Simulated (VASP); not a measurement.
# LiBr: a GW gap and what it depends on, part 2 of 2

How far does the GW correction to the gap of LiBr depend on the settings? The starting structure is a measured crystal structure from the Crystallography Open Database. Cell and atoms stay as given.

VASP 6.6.1.

Results so far: G0W0 (response cutoff 100 eV, 4×4×4 mesh) 6.89 eV; G0W0 (response cutoff 160 eV, 4×4×4 mesh) 7.04 eV; G0W0 (response cutoff 240 eV, 4×4×4 mesh) 7.13 eV.

**5. GW0 with iterated eigenvalues (response cutoff 160 eV, 4×4×4 mesh)**

Level of this step: evGW0 on LDA; plane waves and PAW (Br_GW, Li_GW) (VASP).

It reads the orbitals and their derivatives (WAVECAR and WAVEDER) of a run with the empty bands, which follows a ground-state run; neither is shown.

The input, INCAR:

```
SYSTEM = LiBr
PREC = Accurate
ENCUT = 300
ISMEAR = 0
SIGMA = 0.01
LREAL = .FALSE.
GGA = CA
NBANDS = 192
ALGO = EVGW0
NELMGW = 4
ENCUTGW = 160
NOMEGA = 40
PRECFOCK = Fast
NBANDSGW = 12
LWAVE = .FALSE.
LCHARG = .FALSE.
```

The input, POSCAR:

```
LiBr
1.0
    0.0000000000      2.7506500000      2.7506500000
    2.7506500000      0.0000000000      2.7506500000
    2.7506500000      2.7506500000      0.0000000000
Br Li
1 1
Direct
    0.5000000000      0.5000000000      0.5000000000
    0.0000000000      0.0000000000      0.0000000000
```

The input, KPOINTS:

```
Automatic mesh
0
Gamma
4 4 4
0 0 0
```

PAW data sets: Br_GW and Li_GW (LDA family, release 64).

Command:

```sh
mpirun -np 4 vasp_std
```

Log:

```text
[banner, memory and clock lines left out]
running    4 mpi-ranks, on    1 nodes
[...]
[... a notice as in an earlier step ...]

 LDA part: xc-table for (Slater(with rela. corr.)+CA(PZ))
 , standard interpolation
 found WAVECAR, reading the header
 POSCAR, INCAR and KPOINTS ok, starting setup
[...]
reading WAVECAR
 the WAVECAR file was read successfully
 initial charge from wavefunction
 available memory per node:     71.07 GB, setting MAXMEM to     72776

 The Fermi energy was updated, please check that it is located mid-gap
 values below the HOMO (VB) or above the LUMO (CB) will cause erroneous energies
 E-fermi :   2.2508

 calculate exact exchange contribution
 the WAVEDER file was read successfully
energies w=
    0.000    0.000    0.865    0.000    1.725    0.000    2.574    0.000
    3.411    0.000    4.231    0.000    5.034    0.000    5.819    0.000
    6.586    0.000    7.338    0.000    8.077    0.000    8.805    0.000
[...]
total number of BLAS operations        179.99 Gflops
NQ=   4    0.2500    0.2500    0.0000,
|.........|.........|.........|.........|.........|.........|.........|.........
 performed        914000 updates of chi_q(r,r)
 total number of BLAS operations        247.61 Gflops
NQ=   5    0.5000    0.2500    0.0000,
|.........|.........|.........|.........|.........|.........|.........|.........
 performed       1286000 updates of chi_q(r,r)
 total number of BLAS operations        357.53 Gflops
NQ=   6   -0.2500    0.2500    0.0000,
|.........|.........|.........|.........|.........|.........|.........|.........
 performed       1612000 updates of chi_q(r,r)
 total number of BLAS operations        453.87 Gflops
NQ=   7    0.5000    0.5000    0.0000,
|.........|.........|.........|.........|.........|.........|.........|.........
 performed       1809000 updates of chi_q(r,r)
 total number of BLAS operations        510.94 Gflops
NQ=   8   -0.2500    0.5000    0.2500,
|.........|.........|.........|.........|.........|.........|.........|.........
 performed       2080000 updates of chi_q(r,r)
 total number of BLAS operations        597.78 Gflops
 resolving degeneracies of screened two electron integrals

 calculate QP shifts <psi_nk| G(iteration)W_0 |psi_nk>: iteration 4
 entering main loop
```

It took 28 s on 4 MPI ranks of Intel Xeon 6975P-C (Granite Rapids), shared host; peak memory 0.71 GiB.

OUTCAR, selected parts (step 5):

```text
 QP shifts <psi_nk| G(iteration)W_0 |psi_nk>: iteration 2
 k-point   1 :       0.0000    0.0000    0.0000
  band No. old QP-enery  QP-energies   sigma(KS)   T+V_ion+V_H  V^pw_x(r,r')   Z            occupation Imag(sigma)
      1     -14.9112     -15.2734     -15.6579       0.2452     -22.0292       0.7222       2.0000       1.4543
      2      -1.5134      -1.7563     -14.9495      13.1298     -16.6419       0.7930       2.0000       0.1119
      3      -1.5134      -1.7563     -14.9495      13.1298     -16.6419       0.7930       2.0000       0.1119
      4      -1.5134      -1.7563     -14.9495      13.1298     -16.6419       0.7930       2.0000       0.1119
      5       5.5310       5.6540      -7.4099      13.0912      -3.8616       0.8182       0.0000      -0.0889
      6      11.2133      11.3438      -7.5407      18.9150      -3.5905       0.8111       0.0000      -0.1111
      7      11.2133      11.3438      -7.5407      18.9150      -3.5905       0.8111       0.0000      -0.1111
      8      11.2133      11.3438      -7.5407      18.9150      -3.5905       0.8111       0.0000      -0.1111
    ...

 QP shifts <psi_nk| G(iteration)W_0 |psi_nk>: iteration 3
 k-point   1 :       0.0000    0.0000    0.0000
  band No. old QP-enery  QP-energies   sigma(KS)   T+V_ion+V_H  V^pw_x(r,r')   Z            occupation Imag(sigma)
      1     -15.2734     -15.3498     -15.6249       0.2452     -22.0292       0.7190       2.0000       1.4635
      2      -1.7563      -1.7957     -14.9360      13.1298     -16.6419       0.7894       2.0000       0.1119
      3      -1.7563      -1.7957     -14.9360      13.1298     -16.6419       0.7894       2.0000       0.1119
      4      -1.7563      -1.7957     -14.9360      13.1298     -16.6419       0.7894       2.0000       0.1119
      5       5.6540       5.6692      -7.4186      13.0912      -3.8616       0.8186       0.0000      -0.0871
      6      11.3438      11.3630      -7.5474      18.9150      -3.5905       0.8105       0.0000      -0.1107
      7      11.3438      11.3630      -7.5474      18.9150      -3.5905       0.8105       0.0000      -0.1107
      8      11.3438      11.3630      -7.5474      18.9150      -3.5905       0.8105       0.0000      -0.1107
    ...

 QP shifts <psi_nk| G(iteration)W_0 |psi_nk>: iteration 4
 k-point   1 :       0.0000    0.0000    0.0000
  band No. old QP-enery  QP-energies   sigma(KS)   T+V_ion+V_H  V^pw_x(r,r')   Z            occupation Imag(sigma)
      1     -15.3498     -15.3659     -15.6173       0.2452     -22.0292       0.7191       2.0000       1.4666
      2      -1.7957      -1.8027     -14.9343      13.1298     -16.6419       0.7884       2.0000       0.1119
      3      -1.7957      -1.8027     -14.9343      13.1298     -16.6419       0.7884       2.0000       0.1119
      4      -1.7957      -1.8027     -14.9343      13.1298     -16.6419       0.7884       2.0000       0.1119
      5       5.6692       5.6711      -7.4197      13.0912      -3.8616       0.8198       0.0000      -0.0868
      6      11.3630      11.3659      -7.5485      18.9150      -3.5905       0.8105       0.0000      -0.1107
      7      11.3630      11.3659      -7.5485      18.9150      -3.5905       0.8105       0.0000      -0.1107
      8      11.3630      11.3659      -7.5485      18.9150      -3.5905       0.8105       0.0000      -0.1107
    ...

[... 3 parts as in an earlier step ...]

[... 1 further part left out ...]
[key lines of the parts left out:]
E-fermi :   2.2508
```

GW0 with iterated eigenvalues (response cutoff 160 eV, 4×4×4 mesh): the quasiparticle gap on this mesh is 7.474 eV, +2.839 eV from the LDA gap on the same points, with 192 bands.

**6. G0W0 (response cutoff 100 eV, 5×5×5 mesh)**

It reads the orbitals and their derivatives (WAVECAR and WAVEDER) of a run with the empty bands, which follows a ground-state run; neither is shown.

Edit INCAR of step 5 so:

```diff
@@ -7,6 +7,6 @@
 GGA = CA
-NBANDS = 192
+NBANDS = 96
 ALGO = EVGW0
-NELMGW = 4
-ENCUTGW = 160
+NELMGW = 1
+ENCUTGW = 100
 NOMEGA = 40
```

POSCAR is that of step 5.

The input, KPOINTS:

```
Automatic mesh
0
Gamma
5 5 5
0 0 0
```

Command:

```sh
mpirun -np 4 vasp_std
```

Log:

```text
[banner, memory and clock lines left out]
running    4 mpi-ranks, on    1 nodes
[...]
[... a notice as in an earlier step ...]

 LDA part: xc-table for (Slater(with rela. corr.)+CA(PZ))
 , standard interpolation
 found WAVECAR, reading the header
 POSCAR, INCAR and KPOINTS ok, starting setup
[...]
reading WAVECAR
 the WAVECAR file was read successfully
 initial charge from wavefunction
 available memory per node:     71.05 GB, setting MAXMEM to     72750

 The Fermi energy was updated, please check that it is located mid-gap
 values below the HOMO (VB) or above the LUMO (CB) will cause erroneous energies
 E-fermi :   2.2457

 calculate exact exchange contribution
 the WAVEDER file was read successfully
energies w=
    0.000    0.000    0.869    0.000    1.734    0.000    2.588    0.000
    3.429    0.000    4.253    0.000    5.060    0.000    5.849    0.000
    6.621    0.000    7.376    0.000    8.119    0.000    8.851    0.000
[...]
total number of BLAS operations         85.11 Gflops
NQ=   6   -0.4000    0.2000    0.0000,
|.........|.........|.........|.........|.........|.........|.........|.........
 performed       1537000 updates of chi_q(r,r)
 total number of BLAS operations        109.49 Gflops
NQ=   7   -0.2000    0.2000    0.0000,
|.........|.........|.........|.........|.........|.........|.........|.........
 performed       1824000 updates of chi_q(r,r)
 total number of BLAS operations        130.27 Gflops
NQ=   8    0.4000    0.4000    0.0000,
|.........|.........|.........|.........|.........|.........|.........|.........
 performed       2042000 updates of chi_q(r,r)
 total number of BLAS operations        145.08 Gflops
NQ=   9   -0.4000    0.4000    0.0000,
|.........|.........|.........|.........|.........|.........|.........|.........
 performed       2329000 updates of chi_q(r,r)
 total number of BLAS operations        166.74 Gflops
NQ=  10   -0.4000    0.4000    0.2000,
|.........|.........|.........|.........|.........|.........|.........|.........
 performed       2685000 updates of chi_q(r,r)
 total number of BLAS operations        193.61 Gflops
 resolving degeneracies of screened two electron integrals

 calculate QP shifts <psi_nk| G(iteration)W_0 |psi_nk>: iteration 1
 entering main loop
```

It took 9.8 s on 4 MPI ranks; peak memory 0.59 GiB.

OUTCAR, selected parts (step 6):

```text
 QP shifts <psi_nk| G(iteration)W_0 |psi_nk>: iteration 1
 for sc-GW calculations column KS-energies equals QP-energies in previous step
 and V_xc(KS)=  KS-energies - (<T + V_ion + V_H > + <T+V_H+V_ion>^1  + <V_x>^1)
 k-point   1 :       0.0000    0.0000    0.0000
  band No.  KS-energies  QP-energies   sigma(KS)   V_xc(KS)     V^pw_x(r,r')   Z            occupation Imag(sigma)
      1     -13.5389     -14.6486     -15.3163     -13.7757     -22.0256       0.7203       2.0000       1.4837
      2      -0.0743      -1.2781     -14.7123     -13.1965     -16.5903       0.7942       2.0000       0.1033
      3      -0.0743      -1.2781     -14.7123     -13.1965     -16.5903       0.7942       2.0000       0.1033
      4      -0.0743      -1.2781     -14.7123     -13.1965     -16.5903       0.7942       2.0000       0.1033
      5       4.5656       5.6301      -7.2356      -8.5248      -3.9292       0.8257       0.0000      -0.0832
      6      10.2782      11.2994      -7.3749      -8.6368      -3.6077       0.8093       0.0000      -0.1207
      7      10.2782      11.2994      -7.3749      -8.6368      -3.6077       0.8093       0.0000      -0.1207
      8      10.2782      11.2994      -7.3749      -8.6368      -3.6077       0.8093       0.0000      -0.1207
    ...

[... 1 part as in an earlier step ...]

[... 2 further parts left out ...]
[key lines of the parts left out:]
E-fermi :   2.2457
```

G0W0 (response cutoff 100 eV, 5×5×5 mesh): the quasiparticle gap on this mesh is 6.908 eV, +2.268 eV from the LDA gap on the same points, with 96 bands.

**7. The runs compared**

| run | LDA gap on the mesh (eV) | GW gap (eV) | correction (eV) | bands |
| --- | --- | --- | --- | --- |
| G0W0 (response cutoff 100 eV, 4×4×4 mesh) | 4.635 | 6.893 | 2.258 | 96 |
| G0W0 (response cutoff 160 eV, 4×4×4 mesh) | 4.635 | 7.044 | 2.41 | 192 |
| G0W0 (response cutoff 240 eV, 4×4×4 mesh) | 4.635 | 7.127 | 2.492 | 352 |
| GW0 with iterated eigenvalues (response cutoff 160 eV, 4×4×4 mesh) | 4.635 | 7.474 | 2.839 | 192 |
| G0W0 (response cutoff 100 eV, 5×5×5 mesh) | 4.64 | 6.908 | 2.268 | 96 |

**8. Summary of results**

- gap, G0W0 (response cutoff 100 eV, 4×4×4 mesh): 6.893 eV
- gap, G0W0 (response cutoff 160 eV, 4×4×4 mesh): 7.044 eV
- gap, G0W0 (response cutoff 240 eV, 4×4×4 mesh): 7.127 eV
- gap, GW0 with iterated eigenvalues (response cutoff 160 eV, 4×4×4 mesh): 7.474 eV
- gap, G0W0 (response cutoff 100 eV, 5×5×5 mesh): 6.908 eV

The correction to the LDA gap of LiBr is +2.258 eV at a response cutoff of 100 eV, +2.410 eV at a response cutoff of 160 eV, +2.492 eV at a response cutoff of 240 eV. The number of bands rises with the cutoff. On a 5×5×5 mesh in place of 4×4×4 the correction is +2.268 eV against +2.258 eV. Iterating the eigenvalues in G raises the gap by +0.429 eV. From a response cutoff of 160 to 240 eV the correction still moves by +0.083 eV, so cutoff and bands aren't shown to be converged. The LDA gap along the bands, from another run on this structure, is 4.658 eV. On the 4×4×4 mesh it is 4.635 eV, lower, since the two runs differ in mesh, cutoff and data sets. On the 5×5×5 mesh it is 4.640 eV, so this mesh comes close to the edges. Further runs on this material are not shown.

[Lines on the potential files, build, host, timing and source positions are cut from VASP's logs without a mark.]

[Logs are printed without paths, hosts, clocks, repeated set-up lines and the standing remarks that a program may print on its own settings, such as how far it seeks lower states.]

[Hosts, paths, dates, database ids (printed as entryN), source tags and the programs' standing remarks are cut or masked in the printed files.]
